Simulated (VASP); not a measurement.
A run of VASP 6.6.1:

INCAR

```
PREC = Accurate
ENCUT = 520
EDIFF = 1E-6
ISMEAR = 1
SIGMA = 0.15
LREAL = Auto
LASPH = T
NELM = 80
ALGO = Fast
ISIF = 2
LWAVE = F
LCHARG = F
GGA = PS
NBANDS = 72
```

KPOINTS

```
Automatic mesh
0
Gamma
  2 2 2
```

File POSCAR:

```
Y7P8
1.0
    0.0000000000      5.6997880000      5.6997880000
    5.6997880000      0.0000000000      5.6997880000
    5.6997880000      5.6997880000      0.0000000000
Y P
7 8
Direct
    0.2492394454      0.2693198414      0.2500371944
    0.2321216158      0.2557472313      0.7575558951
    0.2493228696      0.7375955913      0.2501290399
    0.2660815630      0.7464710091      0.7424292798
    0.7567376190      0.2557488103      0.2329404181
    0.7488840813     -0.1764612122      0.7496835847
    0.7416124073      0.7464704828      0.2668975583
    0.0003054500     -0.0139008679      0.0011251296
    0.0343617166      0.0001099164      0.4649915927
   -0.0046792968      0.5146228246     -0.0038622489
   -0.0077940618      0.5080152981      0.5070315773
    0.4641896330      0.0001058811      0.0351642026
    0.5032466997      0.0066922664      0.5040635722
    0.5062269860      0.5080198597     -0.0069889442
    0.4987827617      0.4874716393      0.4996020905
```

Potentials or basis: VASP PAW PBE potentials, release 64 (Y_sv, P).

Command:

```bash
$ cat potpaw_PBE.64/Y_sv/POTCAR potpaw_PBE.64/P/POTCAR > POTCAR
$ mpirun -np 1 vasp_std > vasp.out
```

Hardware: 1 thread of Intel(R) Xeon(R) Platinum 8259CL CPU @ 2.50GHz (Skylake/Cascade Lake), with other jobs on the host.

Problem. Estimate the wall time of this run.

Solution. It took 21 min on 1 thread of Intel(R) Xeon(R) Platinum 8259CL CPU @ 2.50GHz (Skylake/Cascade Lake) (shared host), peak memory 0.55 GiB. Counts: scf iterations 25, k points 8.
